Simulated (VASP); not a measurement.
# As2Ru in VASP: work function with PBE

Aim: the work function of As2Ru with PBE.

Everything below comes from runs of VASP 6.6.1. Logs are shortened: lines on timing, memory, paths and dates and some standing lists are left out, and cuts for length are marked.

### 1 The cell of the first run

The cell holds a slab with vacuum, 12 atoms: a = 2.969 Å, b = 5.428 Å, c = 25.925 Å, α = 90.00°, β = 90.00°, γ = 90.00°.

### 2 Work function, PBE (the (0 1 0) slab of As2Ru, cut from the database cell, not relaxed)

Input file INCAR:

```
  ALGO = Normal
  DIPOL = 0.5 0.5 0.500
  EDIFF = 1E-6
  ENCUT = 520
  GGA = PE
  IDIPOL = 3
  ISIF = 2
  ISMEAR = 0
  LASPH = T
  LCHARG = T
  LDIPOL = T
  LELF = T
  LREAL = F
  LVACPOTAV = T
  LVHAR = T
  LWAVE = F
  NELM = 60
  PREC = Accurate
  SIGMA = 0.05
```

Input file KPOINTS:

```
k-points
0
Gamma
  9 5 1
```

Input file POSCAR:

```
As2Ru
1.0
    2.9685000000      0.0000000000      0.0000000000
    0.0000000000      5.4279000000      0.0000000000
    0.0000000000      0.0000000000     25.9248311200
As Ru
8 4
Direct
    0.5000000000      0.6700000000      0.2892979308
    0.5000000000      0.3300000000      0.3529331041
    0.0000000000      0.8300000000      0.4085542525
    0.0000000000      0.1700000000      0.4721894258
    0.5000000000      0.6700000000      0.5278105742
    0.5000000000      0.3300000000      0.5914457475
    0.0000000000      0.8300000000      0.6470668959
    0.0000000000      0.1700000000      0.7107020692
    0.0000000000      0.0000000000      0.3211155175
    0.5000000000      0.5000000000      0.4403718392
    0.0000000000      0.0000000000      0.5596281608
    0.5000000000      0.5000000000      0.6788844825
```

Potentials or basis: VASP PAW PBE potentials, release 64 (As, Ru_pv).

Launch:

```bash
cat potpaw_PBE.64/As/POTCAR potpaw_PBE.64/Ru_pv/POTCAR > POTCAR
mpirun -np 1 vasp_std > vasp.out
```

OUTCAR:

```text
EDIFF = 1E-6
   ENCUT = 520
   GGA = PE
   ISIF = 2
   ISMEAR = 0
   LASPH = T
   LREAL = F
   NELM = 60
   PREC = Accurate

 ion  position               nearest neighbor table
   1  0.500  0.670  0.289-   9 2.47   9 2.47   2 2.48
   2  0.500  0.330  0.353-  10 2.45   9 2.47   9 2.47   1 2.48
   3  0.000  0.830  0.409-   9 2.45  10 2.47  10 2.47   4 2.48
   4  0.000  0.170  0.472-  11 2.45  10 2.47  10 2.47   3 2.48
   5  0.500  0.670  0.528-  10 2.45  11 2.47  11 2.47   6 2.48
   6  0.500  0.330  0.591-  12 2.45  11 2.47  11 2.47   5 2.48
   7  0.000  0.830  0.647-  11 2.45  12 2.47  12 2.47   8 2.48
   8  0.000  0.170  0.711-  12 2.47  12 2.47   7 2.48
   9  0.000  0.000  0.321-   3 2.45   2 2.47   2 2.47   1 2.47   1 2.47
  10  0.500  0.500  0.440-   5 2.45   2 2.45   4 2.47   4 2.47   3 2.47   3 2.47
  11  0.000  0.000  0.560-   4 2.45   7 2.45   5 2.47   5 2.47   6 2.47   6 2.47
  12  0.500  0.500  0.679-   6 2.45   7 2.47   7 2.47   8 2.47   8 2.47

  LATTYP: Found a simple orthorhombic cell.
 ALAT       =     2.9685000000
 B/A-ratio  =     1.8284992420
 C/A-ratio  =     8.7333101297

  Lattice vectors:

 A1 = (   2.9685000000,   0.0000000000,   0.0000000000)
 A2 = (   0.0000000000,   5.4279000000,   0.0000000000)
 A3 = (   0.0000000000,   0.0000000000,  25.9248311200)

Analysis of symmetry for initial positions (statically):
=====================================================================
 Subroutine PRICEL returns:
 Original cell was already a primitive cell.

 Routine SETGRP: Setting up the symmetry group for a
 simple orthorhombic supercell.

 Subroutine GETGRP returns: Found  4 space group operations
 (whereof  2 operations were pure point group operations)
 out of a pool of  8 trial point group operations.

The static configuration has the point symmetry C_1h.
 The point group associated with its full space group is C_2v.

Analysis of symmetry for dynamics (positions and initial velocities):
=====================================================================
 Subroutine PRICEL returns:
 Original cell was already a primitive cell.

 Routine SETGRP: Setting up the symmetry group for a
 simple orthorhombic supercell.

 Subroutine GETGRP returns: Found  4 space group operations
 (whereof  2 operations were pure point group operations)
 out of a pool of  8 trial point group operations.

The dynamic configuration has the point symmetry C_1h.
 The point group associated with its full space group is C_2v.

 Subroutine INISYM returns: Found  4 space group operations
 (whereof  2 operations are pure point group operations),
 and found     1 'primitive' translations

----------------------------------------------------------------------------------------

                                     Primitive cell

  volume of cell :     417.7196

  direct lattice vectors                    reciprocal lattice vectors
     2.968500000  0.000000000  0.000000000     0.336870473  0.000000000  0.000000000
     0.000000000  5.427900000  0.000000000     0.000000000  0.184233313  0.000000000
     0.000000000  0.000000000 25.924831120     0.000000000  0.000000000  0.038573057

  length of vectors
     2.968500000  5.427900000 25.924831120     0.336870473  0.184233313  0.038573057

  position of ions in fractional coordinates (direct lattice)
     0.500000000  0.670000000  0.289297931
     0.500000000  0.330000000  0.352933104
     0.000000000  0.830000000  0.408554252
     0.000000000  0.170000000  0.472189426
     0.500000000  0.670000000  0.527810574
     0.500000000  0.330000000  0.591445748
     0.000000000  0.830000000  0.647066896
     0.000000000  0.170000000  0.710702069
     0.000000000  0.000000000  0.321115517
     0.500000000  0.500000000  0.440371839
     0.000000000  0.000000000  0.559628161
     0.500000000  0.500000000  0.678884483

  ion indices of the primitive-cell ions
   primitive index   ion index
                 1           1
                 2           2
                 3           3
                 4           4
                 5           5
                 6           6
                 7           7
                 8           8
                 9           9
                10          10
                11          11
                12          12

----------------------------------------------------------------------------------------

 KPOINTS: k-points

Automatic generation of k-mesh.
 Grid dimensions read from file:
 generate k-points for:    9    5    1

 Generating k-lattice:

  Cartesian coordinates                     Fractional coordinates (reciprocal lattice)
     0.037430053  0.000000000  0.000000000     0.111111111  0.000000000  0.000000000
     0.000000000  0.036846663  0.000000000     0.000000000  0.200000000  0.000000000
     0.000000000  0.000000000  0.038573057     0.000000000  0.000000000  1.000000000

  Length of vectors
     0.037430053  0.036846663  0.038573057

  Shift w.r.t. Gamma in fractional coordinates (k-lattice)
     0.000000000  0.000000000  0.000000000

 Subroutine IBZKPT returns following result:
 ===========================================

 Found     15 irreducible k-points:

 Following reciprocal coordinates:
            Coordinates               Weight
  0.000000  0.000000  0.000000      1.000000
  0.111111  0.000000  0.000000      2.000000
  0.222222  0.000000  0.000000      2.000000
  0.333333  0.000000  0.000000      2.000000
  0.444444  0.000000  0.000000      2.000000
  0.000000  0.200000  0.000000      2.000000
  0.111111  0.200000  0.000000      4.000000
  0.222222  0.200000  0.000000      4.000000
  0.333333  0.200000  0.000000      4.000000
  0.444444  0.200000  0.000000      4.000000
  0.000000  0.400000  0.000000      2.000000
  0.111111  0.400000  0.000000      4.000000
  0.222222  0.400000  0.000000      4.000000
  0.333333  0.400000  0.000000      4.000000
  0.444444  0.400000  0.000000      4.000000
   k-points           NKPTS =     15   k-points in BZ     NKDIM =     15   number of bands    NBANDS=     57
   number of dos      NEDOS =    301   number of ions     NIONS =     12
   total plane-waves  NPLWV = 188160
   dimension x,y,z NGX =    24 NGY =   40 NGZ =  196
   dimension x,y,z NGXF=    48 NGYF=   80 NGZF=  392
   ions per type =               8   4
   NGX,Y,Z   is equivalent  to a cutoff of  13.44, 12.25, 12.57 a.u.
   NGXF,Y,Z  is equivalent  to a cutoff of  26.88, 24.50, 25.14 a.u.
 SYSTEM =  unknown system
   PREC   = accura    normal or accurate (medium, high low for compatibility)
   ISTART =      0    job   : 0-new  1-cont  2-samecut
   ICHARG =      2    charge: 1-file 2-atom 10-const
   ISPIN  =      1    spin polarized calculation?
   LNONCOLLINEAR =      F non collinear calculations
   LSORBIT =      F    spin-orbit coupling
   LASPH  =      T    aspherical Exc in radial PAW
   ENCUT  =  520.0 eV  38.22 Ry    6.18 a.u.   5.52 10.09 48.20*2*pi/ulx,y,z
   NELM   =     60;   NELMIN=  2; NELMDL= -5     # of ELM steps
   EDIFF  = 0.1E-05   stopping-criterion for ELM
   LREAL  =      F    real-space projection
   EDIFFG = 0.1E-04   stopping-criterion for IOM
   NSW    =      0    number of steps for IOM
   IBRION =     -1    ionic relax: 0-MD 1-quasi-New 2-CG
   NFREE  =      0    steps in history (QN), initial steepest desc. (CG)
   ISIF   =      2    stress and relaxation
   ISYM   =      2    0-nonsym 1-usesym 2-fastsym
   POTIM  = 0.5000    time-step for ionic-motion
   TEBEG  =    0.0;   TEEND  =   0.0 temperature during run
   PSTRESS=    0.0 pullay stress
   NELECT =      96.0000    total number of electrons
   NUPDOWN=      -1.0000    fix difference up-down
   EMIN   =  10.00;   EMAX   =-10.00  energy-range for DOS
   EFERMI =   0.00;   METHOD = LEGACY
   ISMEAR =     0;   SIGMA  =   0.05  broadening in eV -4-tet -1-fermi 0-gaus
   EFERMI_NEDOS =   21; number of points for ismear=-14 and -15
   IALGO  =     38    algorithm
   IMIX   =      4    mixing-type and parameters
     AMIX     =   0.40;   BMIX     =  1.00
     AMIX_MAG =   1.60;   BMIX_MAG =  1.00
  volume/ion in A,a.u.               =      34.81       234.91
  Fermi-wavevector in a.u.,A,eV,Ry     =   1.002775  1.894971 13.681452  1.005558
  Thomas-Fermi vector in A             =   2.135284
   LORBIT       =      0    0 simple, 1 ext, 2 COOP (PROOUT), +10 PAW based schemes
   GGA     = PE    functional components
   LHFCALC =     F    Hartree Fock is set to
   AEXX    =    0.0000 exact exchange contribution
   IVDW    =     0    specifies the selected vdW correction
   LEPSILON=     F    determine dielectric tensor
   LRPA    =     F    only Hartree local field effects (RPA)
 non-spin polarized calculation
 Gauss-broadening in eV      SIGMA  =   0.05
  energy-cutoff  :      520.00
  volume of cell :      417.72
 maximum number of plane-waves:     11330
 NGX is ok and might be reduce to    24
   NGX = 11   NGY = 21   NGZ = 97

 number of electron      96.0000006 magnetization

 dipolmoment           0.000000      0.000000      0.000000 electrons x Angstroem

 Free energy of the ion-electron system (eV)
  ---------------------------------------------------
  ext. energy  EPLUGINS =         0.00000000
  ---------------------------------------------------
  free energy    TOTEN  =       -75.89009044 eV

  energy without entropy =      -75.88815327  energy(sigma->0) =      -75.88912185

 E-fermi :   1.4231     XC(G=0):  -6.2519

 val. band max:        1.3864145854   @ k =   0.2222   0.0000   0.0000
 cond. band min:       1.4572699045   @ k =   0.2222   0.0000   0.0000
 fundamental gap:      0.0708553192
 Fermi energy:         1.4230854900

 k-point     1 :       0.0000    0.0000    0.0000
  band No.  band energies     occupation
      1     -41.4828      2.00000
      2     -41.4812      2.00000
      3     -41.3650      2.00000
      4     -41.3643      2.00000
      5     -41.1637      2.00000
      6     -41.1610      2.00000
[... 889 lines left out ...]
     56       3.6994      0.00000
     57       4.4412      0.00000

------------------------ aborting loop because EDIFF is reached ----------------------------------------

  FORCE on cell =-STRESS in cart. coord.  units (eV):
  Direction    XX          YY          ZZ          XY          YZ          ZX
  --------------------------------------------------------------------------------------
  -------------------------------------------------------------------------------------
  Total        5.3698287      5.5795518      1.2765749      0.0000000      0.0000000      0.0000000
  in kB       20.5961566     21.4005565      4.8963457      0.0000000      0.0000000      0.0000000
  external PRESSURE =      15.6310196 kB  Pullay stress =       0.0000000 kB

 VOLUME and BASIS-vectors are now :
 -----------------------------------------------------------------------------
  energy-cutoff  :      520.00
  volume of cell :      417.72
      direct lattice vectors                 reciprocal lattice vectors
     2.968500000  0.000000000  0.000000000     0.336870473  0.000000000  0.000000000
     0.000000000  5.427900000  0.000000000     0.000000000  0.184233313  0.000000000
     0.000000000  0.000000000 25.924831120     0.000000000  0.000000000  0.038573057

 POSITION                                       TOTAL-FORCE (eV/Angst)
 -----------------------------------------------------------------------------------
      1.48425      3.63669      7.50000         0.000000      0.048628     -0.815843
      1.48425      1.79121      9.14973         0.000000      0.136304     -0.313517
      0.00000      4.50516     10.59170         0.000000      0.295395     -1.119905
      0.00000      0.92274     12.24143         0.000000      0.215888      0.044157
      1.48425      3.63669     13.68340         0.000000      0.215888     -0.044157
      1.48425      1.79121     15.33313         0.000000      0.295395      1.119905
      0.00000      4.50516     16.77510         0.000000      0.136304      0.313517
      0.00000      0.92274     18.42483         0.000000      0.048628      0.815843
      0.00000      0.00000      8.32487         0.000000     -0.544676      1.570222
      1.48425      2.71395     11.41657         0.000000     -0.151540      0.213778
      0.00000      0.00000     14.50827         0.000000     -0.151540     -0.213778
      1.48425      2.71395     17.59997         0.000000     -0.544676     -1.570222
 -----------------------------------------------------------------------------------
    total drift:                                0.000000     -0.000108     -0.000000

  FREE ENERGIE OF THE ION-ELECTRON SYSTEM (eV)
  ---------------------------------------------------
  free  energy   TOTEN  =       -75.8900904388 eV

  energy  without entropy=      -75.8881532684  energy(sigma->0) =      -75.88912185

 vacuum level on the upper side and lower side of the slab         6.333         6.333
```

Wall time 12 min (1 thread of Intel Xeon Platinum 8259CL at 2.50GHz (Skylake/Cascade Lake), shared host); peak memory 0.58 GiB.

What came out:

- Free energy: -75.8901 eV
- Largest force: 1.662 eV/Å
- Band gap on the k mesh: 0.07 eV, direct
- Ionisation potential of the upper face: 4.95 eV

Forces in eV/Å, atoms in the order of the input:
```
As   0.000  0.049 -0.816
As   0.000  0.136 -0.314
As   0.000  0.295 -1.120
As   0.000  0.216  0.044
As   0.000  0.216 -0.044
As   0.000  0.295  1.120
As   0.000  0.136  0.314
As   0.000  0.049  0.816
Ru   0.000 -0.545  1.570
Ru   0.000 -0.152  0.214
Ru   0.000 -0.152 -0.214
Ru   0.000 -0.545 -1.570
```
